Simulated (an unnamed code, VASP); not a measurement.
# AlNi in two plane-wave programs

Wanted: the spread between two codes on one cell, functional and k mesh. The cell is taken from a series of runs on this material, whose earlier steps may have relaxed, scaled, displaced or heated it; both programs get it as it stands.

Method: plane waves, with VASP 6.6.1 beside it; PBEsol, in the unnamed code.

### Step 1. The structure

It takes space group Pm-3m (No. 221, cubic). The conventional cell has a = 2.833 Å, b = 2.833 Å, c = 2.833 Å, α = 90.00°, β = 90.00°, γ = 90.00°. Al has 8 Ni at 2.45 Å nearest. Nearest to Ni lie 8 Al at 2.45 Å. Farther neighbours are not listed.

### Step 2. The unnamed code: zone-centre phonons, PBEsol

The unnamed code runs on its default PAW (the set named soft_2) files.

Second derivatives magnify differences that forces hide, and they need a tight electronic threshold.

Input file input.yaml:

```yaml
crystal:
  lattice:
    - [2.8331112148, 0.0, 0.0]
    - [0.0, 2.8331112148, 0.0]
    - [0.0, 0.0, 2.8331112148]
  atoms:
    - { symbol: Al, position: [0.0, 0.0, 0.0] }
    - { symbol: Ni, position: [0.5, 0.5, 0.5] }
kpoints:
  mp_grid: { grid: [16, 16, 16] }
hamiltonian:
  xc: pbesol
scf:
  occupations: { method: methfessel_paxton, width: 0.2 }
  lower_state_search: "off"
output:
  eigenvalues: true
phonons:
  method: dfpt
  qmesh: [4, 4, 4]
  temperatures: { t_max: 1000, t_step: 50 }
  qpath:
    path:
      - [[0.0, 0.0, 0.0], [0.0, 0.5, 0.0], [0.5, 0.5, 0.0], [0.0, 0.0, 0.0], [0.5, 0.5, 0.5], [0.0, 0.5, 0.0]]
      - [[0.5, 0.5, 0.5], [0.5, 0.5, 0.0]]
    npoints: 10
```

On the command line:

```console
$ dft run input.yaml --threads 8 --pin off --max-ram 16384MiB --backend cpu --events-out ev --progress --plain --runs-dir out
```

Numbers of over 12 decimals in the logs are rounded to 6 here.

What it wrote:

```text
Engine: dft, aarch64-unknown-linux-gnu
Pseudopotentials: kind: paw
Pseudopotential: Al, paw, valence charge 3, recommended cutoff 420 eV (normal), Al.paw
Pseudopotential: Ni, paw, valence charge 18, recommended cutoff 420 eV (normal), Ni.paw
Functional definition: PBEsol
  exchange = pbesol_x
  correlation = pbesol_c
Crystal: 2 atoms, lattice volume = 22.740 Å³
Basis set: ecut = 420 eV, 461 PW (Γ), exchange–correlation on 40×40×40 points (8 copies of the dense FFT grid, shifted against one another)
Bands: 15, of which v1, the nominal top of the filled ones, is band 11 counted from 1 (10 counted from 0)
Symmetry: 48 space group operations
k-points: 165 of 4096
Non-local potential: Al, projectors of the file, l = 0: 2, l = 1: 2, l = 2: 1
Non-local potential: Ni, projectors of the file, l = 0: 3, l = 1: 2, l = 2: 3, l = 3: 1
PAW form: soft (Blöchl's): semilocal exchange-correlation on the pseudo side does not see the compensation charge
PAW frozen core: Al, regenerated for the run's functional, and the local potential with it (the file was generated under x = pbe(κ = 0.804, μ = 0.219515), c = pbe(β = 0.066725))
PAW frozen core: Ni, regenerated for the run's functional, and the local potential with it (the file was generated under x = pbe(κ = 0.804, μ = 0.219515), c = pbe(β = 0.066725))
PAW one-centre angular grid: Al, 110 points (default); XC on 64 Gauss nodes
PAW one-centre angular grid: Ni, 590 points (default); XC on 64 Gauss nodes
Initial density: superposition of atomic densities (neutral atoms: chi_scale 0, normalization atom), corrected by the library's trained network
Initial wavefunctions: pseudopotential atomic-orbital guess
Functional: x = pbesol(κ = 0.804, μ = 0.123457), c = pbesol(β = 0.046)
SCF iter   1: F=—  HF=-6330.859086 eV  |F-HF|=—  |Δ(HF+E_count)|=         —  Δρ=1.99e-2  dr2=5.19e-2  ethr=1.77e-3  ⟨swp⟩=4.1  Hψ=11077  notcnv=0
preconditioner: auto → none  [metal: Δε(μ)=0.018 eV  Ē_g=9.995 eV  σ=0.200 eV  W_gap=0.08  n_scr=6 (ndim 8)  ℏωp=28.1 eV  f_vac=0.000  D(μ)=0.76/eV (n_scr^D=6)  sad-step TF]
SCF iter   2: F=—  HF=-6330.852707 eV  |F-HF|=—  |Δ(HF+E_count)|=   6.38e-3  S|Δr|=    0.00e0  Δρ=6.96e-3  dr2=7.24e-3  ethr=2.47e-4  ⟨swp⟩=1.2  Hψ=3832  notcnv=0  defer=1
SCF iter   3: F=—  HF=-6330.851857 eV  |F-HF|=—  |Δ(HF+E_count)|=   8.50e-4  S|Δr|=    0.00e0  Δρ=1.06e-3  dr2=1.86e-4  ethr=3.45e-5  ⟨swp⟩=1.0  Hψ=2446  notcnv=0  defer=9
SCF iter   4: F=—  HF=-6330.851832 eV  |F-HF|=—  |Δ(HF+E_count)|=   2.53e-5  S|Δr|=    0.00e0  Δρ=7.91e-5  dr2=5.01e-7  ethr=8.85e-7  ⟨swp⟩=1.5  Hψ=2684  notcnv=0  defer=9
SCF iter   5: F=—  HF=-6330.851838 eV  |F-HF|=—  |Δ(HF+E_count)|=   6.32e-6  S|Δr|=    0.00e0  Δρ=4.69e-6  dr2=1.70e-9  ethr=2.38e-9  ⟨swp⟩=2.0  Hψ=4037  notcnv=0  defer=9
SCF iter   6: F=—  HF=-6330.851838 eV  |F-HF|=—  |Δ(HF+E_count)|=   2.24e-9  S|Δr|=    0.00e0  Δρ=1.52e-6  dr2=2.91e-10  ethr=8.10e-12  ⟨swp⟩=2.3  Hψ=3997  notcnv=0  defer=9
SCF iter   7: F=-6330.851838 eV  HF=-6330.851838 eV  |F-HF|=1.82e-12  |Δ(HF+E_count)|=  4.82e-11  S|Δr|=    0.00e0  Δρ=1.03e-7  dr2=1.56e-12  ethr=1.00e-12  ⟨swp⟩=5.1  Hψ=11569  notcnv=0
SCF 1 converged in 7 iterations: F = -6330.851838 eV  dr2 = 1.56e-12
  greatest PAW one-centre occupation: 1.001 electrons in one spin orbital (limit 2), on the Ni atom at site 1 (counted from 0), in its partial waves of l = 1
phonons: the bands overlap, so this run is a metal and interpolates without the dipole-dipole term. If the crystal is really an insulator or semiconductor, its LO-TO splitting is missing
NSCF: frozen V_eff on 165 k-points
NSCF: frozen V_eff on 405 k-points
DFPT response loops at q = (0, 0, 0) (fractional): preconditioner auto → Kerker (q_TF=auto, 2.692 Å⁻¹) (partly filled bands, converged f_vac=0.000); β = 1.00, the filter's whole step (`scf.mixing.beta` (0.50) is not read by the response loops under this deck's `scf.mixing.preconditioner`; to damp them name `kerker` or `kerker_dos`, under which they read `scf.mixing.beta`, and type it under 1.00, their step now; both keys bind the ground state too); Broyden in place of MSR1
NSCF: frozen V_eff on 2592 k-points
DFPT response loops at q = (0, 0, 0.25) (fractional): mixed as the last ones told, above
NSCF: frozen V_eff on 1458 k-points
DFPT response loops at q = (0, 0, -0.5) (fractional): mixed as the last ones told, above
NSCF: frozen V_eff on 4608 k-points
DFPT response loops at q = (0, 0.25, 0.25) (fractional): mixed as the last ones told, above
NSCF: frozen V_eff on 2592 k-points
DFPT response loops at q = (0, 0.25, -0.5) (fractional): mixed as the last ones told, above
NSCF: frozen V_eff on 1458 k-points
DFPT response loops at q = (0, -0.5, -0.5) (fractional): mixed as the last ones told, above
NSCF: frozen V_eff on 4352 k-points
DFPT response loops at q = (0.25, 0.25, 0.25) (fractional): mixed as the last ones told, above
NSCF: frozen V_eff on 4608 k-points
DFPT response loops at q = (0.25, 0.25, -0.5) (fractional): mixed as the last ones told, above
NSCF: frozen V_eff on 2592 k-points
DFPT response loops at q = (0.25, -0.5, -0.5) (fractional): mixed as the last ones told, above
NSCF: frozen V_eff on 810 k-points
DFPT response loops at q = (-0.5, -0.5, -0.5) (fractional): mixed as the last ones told, above
SCF converged after 7 iterations
Stability not checked: this state was not tested for a lower state beside it, because cold or Methfessel-Paxton smearing, or corrected tetrahedra, fill the levels in a way that the test cannot read (fill_not_monotonic; see scf.lower_state_search)
Free energy (F): -6330.851838 eV
Harris-Foulkes:  -6330.851838 eV  (|F-HF|=1.82e-12)
Internal energy: -6330.852876 eV  (E = F + TS)
E sigma→0 (E₀):  -6330.852097 eV
Entropy (-TS):   0.001038 eV (0.519 meV/atom)
Fermi energy:    14.727750 eV
--- Per-component energies (eV) ---
  E_band       = -322.132091
  E_kinetic    = 313.379781
  E_local      = -4375.696788  (includes V_loc(G=0)·N_el)
  E_nonlocal   = 648.576760
  E_hartree    = 1882.988271
  E_xc         = -126.486471
  E_vxc        = -141.891556  (∫ρ·V_xc dr)
  E_paw        = -2052.646888  (= ΣΔE_a)
  E_vpaw       = -532.477403  (= ΣTr[D̂ρ^β])
  E_aug_tail   = 0.000466  (compensation charges beyond the density's cutoff)
  E_ewald      = -2621.184434
  E_core_change = 0.216428  (= ΣΔE_core)
  E_smearing   = 0.001038  (= −TS)
  E_closure    = 0.000000  (closes the sum)
  Σ components = -6330.851838   (vs F -6330.851838, Δ=0.00e0)
--- Band table (eV; the first three rows and the last of 165) ---
  k-point 0: bands = [... 7 lower, 13.0965, 13.0965, 13.0965, 20.4184, 20.4184, 20.4184, 23.0099, 23.0099]
  k-point 1: bands = [... 7 lower, 13.0624, 13.0624, 13.1001, 19.6004, 20.5172, 20.5172, 23.0105, 23.7608]
  k-point 2: bands = [... 7 lower, 12.9681, 12.9681, 13.1106, 18.1850, 20.8060, 20.8060, 23.0123, 24.9492]
  k-point 164: bands = [... 7 lower, 13.7001, 13.7001, 16.6357, 16.6357, 16.6357, 18.8895, 19.4376, 19.4376]
--- Phonons (Γ-DFPT): 2 representative perturbations + reference (Σ response iterations 6) ---
  ASR residual: 7.512e-5 → 0.000e0 eV/Å²; symmetrization residual: 3.881e-7 eV/Å²
  ASR residual per site (eV/Å²): 6.84e-5 7.51e-5
  Γ frequencies (cm⁻¹): 0.00 0.00 0.00 320.59 320.59 320.59
--- Phonons (arbitrary-q DFPT): 10 irreducible q on the 4×4×4 mesh ---
  q = [0.0000, 0.0000, 0.0000] (star 1, of the zone-centre solve; hermiticity 1.11e-7, symmetrization 2.08e-12): -0.00 -0.00 -0.00 320.59 320.59 320.59
  q = [0.0000, 0.0000, 0.2500] (star 6, 4 solved perturbations in 4032 linear systems a pass and spin channel, the states on 1296 of 4096 k-point pairs; hermiticity 1.27e-7, symmetrization 2.12e-13): 127.60 127.60 155.27 305.12 305.12 354.51
  q = [0.0000, 0.0000, -0.5000] (star 3, 4 solved perturbations in 2268 linear systems a pass and spin channel, the states on 729 of 4096 k-point pairs; hermiticity 1.31e-8, symmetrization 4.25e-9): 183.60 183.60 221.56 283.99 283.99 392.26
  q = [0.0000, 0.2500, 0.2500] (star 12, 4 solved perturbations in 7056 linear systems a pass and spin channel, the states on 2304 of 4096 k-point pairs; hermiticity 2.36e-7, symmetrization 1.70e-13): 82.39 163.82 185.88 293.59 342.70 351.38
  q = [0.0000, 0.2500, -0.5000] (star 12, 6 solved perturbations on 1296 of 4096 k-point pairs; hermiticity 1.27e-7, symmetrization 6.28e-8): 144.53 171.77 196.50 279.78 343.13 388.80
  q = [0.0000, -0.5000, -0.5000] (star 3, 4 solved perturbations in 2268 linear systems a pass and spin channel, the states on 729 of 4096 k-point pairs; hermiticity 1.76e-8, symmetrization 5.78e-13): 137.65 137.65 207.07 275.87 380.84 380.84
  q = [0.2500, 0.2500, 0.2500] (star 8, 2 solved perturbations on 2176 of 4096 k-point pairs; hermiticity 1.11e-7, symmetrization 1.20e-13): 126.49 126.49 188.75 338.59 338.59 341.56
  q = [0.2500, 0.2500, -0.5000] (star 12, 4 solved perturbations in 7056 linear systems a pass and spin channel, the states on 2304 of 4096 k-point pairs; hermiticity 2.14e-7, symmetrization 8.86e-8): 157.24 158.47 159.25 324.59 338.85 381.91
  q = [0.2500, -0.5000, -0.5000] (star 6, 4 solved perturbations in 4032 linear systems a pass and spin channel, the states on 1296 of 4096 k-point pairs; hermiticity 3.28e-7, symmetrization 1.60e-7): 158.59 158.59 177.19 320.57 373.17 373.17
  q = [-0.5000, -0.5000, -0.5000] (star 1, 2 solved perturbations on 405 of 4096 k-point pairs; hermiticity 2.08e-10, symmetrization 1.04e-10): 184.28 184.28 184.28 360.97 360.97 360.97
  sum rule: each row above includes the acoustic sum rule's correction from the zone centre's row sums; it moved no ω² by more than (0.83 cm⁻¹)²
  mesh force constants: q→R imaginary residual 2.52e-18; ASR residual 7.512e-5 → 0.000e0 eV/Å²; symmetrization residual 7.105e-15 eV/Å²
  interpolated dispersion: 62 rows × 6 modes
  density of states and harmonic sums: on the 24×24×24 q-mesh, interpolated from the force constants of a 4×4×4 supercell (no non-analytic term)
  largest difference from the sums on the solved wave vectors: F 1.08e-2 eV, S 1.48e-5 and C_V 4.02e-6 eV/K
  zero-point energy: 0.091841 eV/cell   skipped modes (ω ≤ 0): 3   left out of the sums: 3.62e-5 of the cell's modes: C_V's classical limit lies that fraction below 3 k_B per atom; for a crystal, a wire or a layer, F and S can be off by more, and a phonons.interpolated_qmesh denser along its periods is the remedy for the sampling
```

It took 2.7 min on 8 threads of Arm Neoverse V1, shared host; peak memory 2.2 GiB.

In the SCF lines HF is the Harris–Foulkes energy and dr2 the Hartree energy of the density residual, in eV; the loop may stop once dr2 is under the threshold and the program's other checks hold. Hψ counts applications of the Hamiltonian.

(Continued in part 2 of 2.)

[Lines on the potential files, build, host, timing and source positions are cut from VASP's logs without a mark.]

[Logs are printed without paths, hosts, clocks, repeated set-up lines and the standing remarks that a program may print on its own settings, such as how far it seeks lower states.]

[Hosts, paths, dates, database ids (printed as entryN), source tags and the programs' standing remarks are cut or masked in the printed files.]

[VASP runs that did not converge can be left out without a line of their own.]
